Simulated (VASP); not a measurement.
## ZrO2: O into a neighbouring O vacancy

How hard is this move in ZrO2: O into a neighbouring O vacancy? Both ends are relaxed first, then a band of images between them. The start is a computed cell from the Materials Project.

Calculated with VASP 6.6.1; PBEsol; plane waves and PAW (Zr_sv, O).

## Step 1: The host crystal

It takes space group Fm-3m (No. 225, cubic). The conventional cell has a = 5.090 Å, b = 5.090 Å, c = 5.090 Å, α = 90.00°, β = 90.00°, γ = 90.00°. Nearest to Zr lie 8 O at 2.20 Å. Nearest to O lie 4 Zr at 2.20 Å. Farther neighbours and most contacts between anions are not listed.

## Step 2: Relax the host

First cell and atoms are relaxed at a raised cutoff, so that later runs start from this functional's own cell.

File INCAR:

```
SYSTEM = ZrO2
PREC = Accurate
ENCUT = 520
EDIFF = 1E-06
NELM = 120
ISMEAR = 0
SIGMA = 0.1
LREAL = .FALSE.
ALGO = Normal
GGA = PS
NBANDS = 18
LASPH = .TRUE.
LORBIT = 11
LWAVE = .FALSE.
LCHARG = .FALSE.
KPAR = 6
IBRION = 2
NSW = 40
ISIF = 3
EDIFFG = -0.02
POTIM = 0.4
```

File POSCAR:

```
ZrO2
1.0
    0.0000000000      2.5450727058      2.5450727058
    2.5450727058      0.0000000000      2.5450727058
    2.5450727058      2.5450727058      0.0000000000
Zr O
1 2
Direct
    0.0000000000      0.0000000000      0.0000000000
    0.7500000000      0.7500000000      0.7500000000
    0.2500000000      0.2500000000      0.2500000000
```

File KPOINTS:

```
Automatic mesh
0
Gamma
6 6 6
0 0 0
```

Potentials, in the order of the species: Zr_sv and O (PBE family, release 64).

Run with:

```
$ mpirun -np 6 vasp_std
```

What it wrote:

```text
[banner, memory and clock lines left out]
running    6 mpi-ranks, on    1 nodes
 distrk:  each k-point on    1 cores,    6 groups
 distr:  one band on    1 cores,    1 groups

 POSCAR found type information on POSCAR ZrO
 POSCAR found :  2 types and       3 ions
|                                                                             |
|           W    W    AA    RRRRR   N    N  II  N    N   GGGG   !!!           |
|           W    W   A  A   R    R  NN   N  II  NN   N  G    G  !!!           |
|           W    W  A    A  R    R  N N  N  II  N N  N  G       !!!           |
|           W WW W  AAAAAA  RRRRR   N  N N  II  N  N N  G  GGG   !            |
|           WW  WW  A    A  R   R   N   NN  II  N   NN  G    G                |
|           W    W  A    A  R    R  N    N  II  N    N   GGGG   !!!           |
|                                                                             |
|     For optimal performance we recommend to set                             |
|       NCORE = 2 up to number-of-cores-per-socket                            |
|     NCORE specifies how many cores store one orbital (NPAR=cpu/NCORE).      |
|     This setting can greatly improve the performance of VASP for DFT.       |
|     The default, NCORE=1 might be grossly inefficient on modern             |
|     multi-core architectures or massively parallel machines. Do your        |
|     Unfortunately you need to use the default for GW and RPA                |
|     calculations (for HF NCORE is supported but not extensively tested      |
|     yet).                                                                   |
|                                                                             |

|                                                                             |
|               ----> ADVICE to this user running VASP <----                  |
|                                                                             |
|     You enforced a specific xc type in the INCAR file but a different       |
|     [... a line on the potential file left out ...]
|     I HOPE YOU KNOW WHAT YOU ARE DOING!                                     |
|                                                                             |

 LDA part: xc-table for (Slater+PW92), standard interpolation
 POSCAR, INCAR and KPOINTS ok, starting setup
 FFT: planning ... GRIDC
 FFT: planning ... GRID_SOFT
 FFT: planning ... GRID
 WAVECAR not read
 entering main loop
       N       E                     dE             d eps       ncg     rms          rms(c)
DAV:   1     0.189096386579E+03    0.18910E+03   -0.14443E+04   576   0.137E+03
DAV:   2    -0.267246553368E+02   -0.21582E+03   -0.21124E+03   716   0.361E+02
DAV:   3    -0.354820451481E+02   -0.87574E+01   -0.87211E+01   816   0.701E+01
DAV:   4    -0.357768533411E+02   -0.29481E+00   -0.29466E+00   784   0.904E+00
DAV:   5    -0.357805918362E+02   -0.37385E-02   -0.37384E-02   728   0.106E+00    0.245E+01
DAV:   6    -0.300452576231E+02    0.57353E+01   -0.23275E+01   592   0.396E+01    0.908E+00
DAV:   7    -0.299704215218E+02    0.74836E-01   -0.12926E+00   808   0.808E+00    0.687E+00
DAV:   8    -0.299227050047E+02    0.47717E-01   -0.21265E-01   596   0.444E+00    0.675E-01
DAV:   9    -0.299200869871E+02    0.26180E-02   -0.21966E-02   730   0.108E+00    0.433E-01
DAV:  10    -0.299207491797E+02   -0.66219E-03   -0.41783E-03   612   0.662E-01    0.193E-01
DAV:  11    -0.299207564297E+02   -0.72501E-05   -0.12685E-03   590   0.335E-01    0.161E-01
DAV:  12    -0.299206765589E+02    0.79871E-04   -0.24251E-04   624   0.142E-01    0.805E-03
DAV:  13    -0.299206776469E+02   -0.10880E-05   -0.78847E-06   728   0.240E-02    0.924E-03
DAV:  14    -0.299206772848E+02    0.36206E-06   -0.23213E-06   476   0.122E-02
   1 F= -.29920677E+02 E0= -.29920677E+02  d E =-.299207E+02
 curvature:   0.00 expect dE= 0.000E+00 dE for cont linesearch  0.000E+00
 trial: gam= 0.00000 g(F)=  0.140E-47 g(S)=  0.187E-01 ort = 0.000E+00 (trialstep = 0.100E+01)
 search vector abs. value=  0.187E-01
 bond charge predicted
       N       E                     dE             d eps       ncg     rms          rms(c)
DAV:   1    -0.300279692137E+02   -0.10729E+00   -0.34056E+00   618   0.177E+01    0.385E+00
DAV:   2    -0.299369909366E+02    0.90978E-01   -0.28741E-01   652   0.438E+00    0.143E+00
DAV:   3    -0.299188854702E+02    0.18105E-01   -0.68879E-02   772   0.213E+00    0.299E-01
DAV:   4    -0.299192550035E+02   -0.36953E-03   -0.75638E-03   862   0.562E-01    0.295E-01
DAV:   5    -0.299201933129E+02   -0.93831E-03   -0.66292E-04   916   0.151E-01    0.145E-01
DAV:   6    -0.299207399301E+02   -0.54662E-03   -0.89574E-04   926   0.160E-01    0.166E-02
DAV:   7    -0.299207382918E+02    0.16382E-05   -0.86219E-06   614   0.219E-02    0.118E-02
DAV:   8    -0.299207421763E+02   -0.38844E-05   -0.28294E-06   534   0.178E-02    0.422E-03
DAV:   9    -0.299207419609E+02    0.21533E-06   -0.89381E-08   298   0.339E-03
   2 F= -.29920742E+02 E0= -.29920742E+02  d E =-.646761E-04
 trial-energy change:   -0.000065  1 .order    0.000095   -0.018662    0.018852
 step:   0.5039(harm=  0.4975)  dis= 0.00000  next Energy=   -29.925399 (dE=-0.472E-02)
 bond charge predicted
       N       E                     dE             d eps       ncg     rms          rms(c)
DAV:   1    -0.299512298502E+02   -0.30488E-01   -0.83264E-01   626   0.878E+00    0.188E+00
DAV:   2    -0.299297197436E+02    0.21510E-01   -0.73587E-02   674   0.222E+00    0.730E-01
DAV:   3    -0.299250607614E+02    0.46590E-02   -0.16191E-02   786   0.104E+00    0.143E-01
DAV:   4    -0.299250819417E+02   -0.21180E-04   -0.19605E-03   858   0.301E-01    0.141E-01
DAV:   5    -0.299252780302E+02   -0.19609E-03   -0.14509E-04   918   0.719E-02    0.744E-02
DAV:   6    -0.299254043241E+02   -0.12629E-03   -0.24298E-04   932   0.838E-02    0.840E-03
DAV:   7    -0.299254042528E+02    0.71331E-07   -0.27100E-06   570   0.120E-02
   3 F= -.29925404E+02 E0= -.29925404E+02  d E =-.472697E-02
 curvature:  -0.25 expect dE=-0.114E-06 dE for cont linesearch -0.114E-06
 trial: gam= 0.00000 g(F)=  0.325E-47 g(S)=  0.459E-06 ort =-0.926E-04 (trialstep = 0.901E+00)
 search vector abs. value=  0.460E-06
 reached required accuracy - stopping structural energy minimisation
```

Elapsed: 21 s, on 6 MPI ranks of Intel Xeon Platinum 8259CL at 2.50GHz (Skylake/Cascade Lake), shared host; peak memory 0.95 GiB; 1.7 min of CPU time.

Lines that name or quote the potential files are left out of all logs, and their timing lines are given in words.

OUTCAR, selected parts (step 2):

```text
ion  position               nearest neighbor table
   1  0.000  0.000  0.000-   2 2.20   2 2.20   2 2.20   2 2.20   3 2.20   3 2.20   3 2.20   3 2.20

  LATTYP: Found a face centered cubic cell.
 ALAT       =     5.0901454116

 Subroutine GETGRP returns: Found 48 space group operations
 (whereof 48 operations were pure point group operations)

The static configuration has the point symmetry O_h .

 Found     16 irreducible k-points:

   k-points           NKPTS =     16   k-points in BZ     NKDIM =     16   number of bands    NBANDS=     18

   dimension x,y,z NGX =    28 NGY =   28 NGZ =   28
   dimension x,y,z NGXF=    56 NGYF=   56 NGZF=   56

   ENCUT  =  520.0 eV  38.22 Ry    6.18 a.u.   6.69  6.69  6.69*2*pi/ulx,y,z

   NELECT =      24.0000    total number of electrons

 k-points in reciprocal lattice and weights: Automatic mesh
   0.00000000  0.00000000  0.00000000       0.005
   0.16666667  0.00000000  0.00000000       0.037
   0.33333333  0.00000000  0.00000000       0.037
   0.50000000  0.00000000  0.00000000       0.019
   0.16666667  0.16666667  0.00000000       0.028
   0.33333333  0.16666667  0.00000000       0.111
   0.50000000  0.16666667  0.00000000       0.111
  -0.33333333  0.16666667  0.00000000       0.111
  -0.16666667  0.16666667  0.00000000       0.056
[...]
-0.33333333  0.33333333  0.16666667       0.111
  -0.33333333  0.50000000  0.16666667       0.056

 average (electrostatic) potential at core
       1 -75.3982       2 -66.3973       3 -66.3973

 E-fermi :   7.7998

 k-point     1 :       0.0000    0.0000    0.0000
  band No.  band energies     occupation
    ...
      8       1.8773      2.00000
      9       1.8773      2.00000
     10       6.6964      2.00000
     11       6.6964      2.00000
     12       6.6964      2.00000
     13      10.5588      0.00000
     14      10.5588      0.00000
     15      13.7128      0.00000
     16      16.8075      0.00000
     17      16.8075      0.00000
    ...

 k-point     2 :       0.1667    0.0000    0.0000
  band No.  band energies     occupation
    ...
      8       2.1413      2.00000
      9       2.6150      2.00000
     10       6.0812      2.00000
     11       6.2313      2.00000
     12       6.2313      2.00000
     13      11.0309      0.00000
     14      11.0309      0.00000
     15      14.3476      0.00000
     16      16.0782      0.00000
     17      16.4167      0.00000
    ...

 k-point     3 :       0.3333    0.0000    0.0000
  band No.  band energies     occupation
    ...
      8       2.6688      2.00000
      9       4.0130      2.00000
     10       5.1289      2.00000
     11       5.6766      2.00000
     12       5.6766      2.00000
     13      11.3666      0.00000
     14      11.3666      0.00000
     15      13.5878      0.00000
     16      15.9349      0.00000
     17      15.9349      0.00000
    ...

  Total        0.0034504      0.0034504      0.0034504     -0.0000000      0.0000000     -0.0000000
  in kB        0.1699567      0.1699567      0.1699567     -0.0000000      0.0000000     -0.0000000
  external PRESSURE =       0.1699567 kB  Pullay stress =       0.0000000 kB

  energy-cutoff  :      520.00
  volume of cell :       32.53
      direct lattice vectors                 reciprocal lattice vectors
    -0.000000000  2.533601246  2.533601246    -0.197347551  0.197347551  0.197347551
     2.533601246 -0.000000000  2.533601246     0.197347551 -0.197347551  0.197347551
     2.533601246  2.533601246  0.000000000     0.197347551  0.197347551 -0.197347551

 POSITION                                       TOTAL-FORCE (eV/Angst)
 -----------------------------------------------------------------------------------
      0.00000      0.00000      0.00000        -0.000000     -0.000000     -0.000000
      3.80040      3.80040      3.80040        -0.000000     -0.000000     -0.000000
      1.26680      1.26680      1.26680         0.000000      0.000000      0.000000
 -----------------------------------------------------------------------------------
    total drift:                                0.000000      0.000000      0.000000

  FREE ENERGIE OF THE ION-ELECTRON SYSTEM (eV)
  ---------------------------------------------------
  free  energy   TOTEN  =       -29.9254042528 eV

  energy  without entropy=      -29.9254042528  energy(sigma->0) =      -29.92540425

 reached required accuracy - stopping structural energy minimisation

 total charge
# of ion       s       p       d       tot
------------------------------------------
    1        2.174   6.054   1.337   9.564
    2        1.559   3.525   0.000   5.084
    3        1.559   3.525   0.000   5.084
--------------------------------------------------
tot          5.292  13.104   1.337  19.733

[... 3 further parts left out ...]
```

CONTCAR:

```
ZrO2
   1.00000000000000
    -0.0000000000000000    2.5336012458618478    2.5336012458618478
     2.5336012458618478   -0.0000000000000000    2.5336012458618478
     2.5336012458618478    2.5336012458618478    0.0000000000000000
  Zr              O
     1     2
Direct
     0.0000000000000000    0.0000000000000000    0.0000000000000000
     0.7500000000000000    0.7500000000000000    0.7500000000000000
     0.2500000000000000    0.2500000000000000    0.2500000000000000
```

The gap is read on the k-mesh alone, so it is an upper bound where the band edges lie off the mesh. The PAW data sets were made with PBE, which is usual practice but a small mismatch for other functionals. The run keeps the 48 symmetry operations of its start, so it cannot find a distortion of lower symmetry.

The steps of the relaxation:

| step | energy less that of the first step (eV) | largest force (eV/Å) | pressure (GPa) | volume (Å³) |
| --- | --- | --- | --- | --- |
| 1 | 0.0000 | 0.0000 | -3.38 | 32.97 |
| 2 | -0.0001 | 0.0000 | 3.51 | 32.09 |
| 3 | -0.0047 | 0.0000 | 0.02 | 32.53 |

| conventional cell, symmetrised | before | after | change |
| --- | --- | --- | --- |
| a (Å) | 5.090 | 5.067 | -0.5 % |
| b (Å) | 5.090 | 5.067 | -0.5 % |
| c (Å) | 5.090 | 5.067 | -0.5 % |
| volume (Å³/atom) | 10.99 | 10.84 | -1.3 % |

Final coordinates:

```xyz
3
Lattice="0.0000 2.5336 2.5336 2.5336 0.0000 2.5336 2.5336 2.5336 0.0000" Properties=species:S:1:pos:R:3 pbc="T T T"
Zr    0.0000    0.0000    0.0000
O     3.8004    3.8004    3.8004
O     1.2668    1.2668    1.2668
```

A gap read on the k-mesh alone can miss the band edges.

This step gave:

```yaml
electronic_cycles: 30
electrons: 24
free_energy_toten: -29.93 eV
fermi_energy: 7.800 eV
metallic: no
gap_on_the_k_mesh: 3.317 eV
least_direct_gap_on_the_k_mesh: 3.752 eV
```

The run ended after 3 ionic steps, 0.005 eV below its first step, once forces and stress met EDIFFG = -0.02.

[end of part 1 of 7]

[Lines on the potential files, build, host, timing and source positions are cut from VASP's logs without a mark.]

[Logs are printed without paths, hosts, clocks, repeated set-up lines and the standing remarks that a program may print on its own settings, such as how far it seeks lower states.]

[Hosts, paths, dates, database ids (printed as entryN), source tags and the programs' standing remarks are cut or masked in the printed files.]

[Runs that stopped without an error message from VASP are left out.]
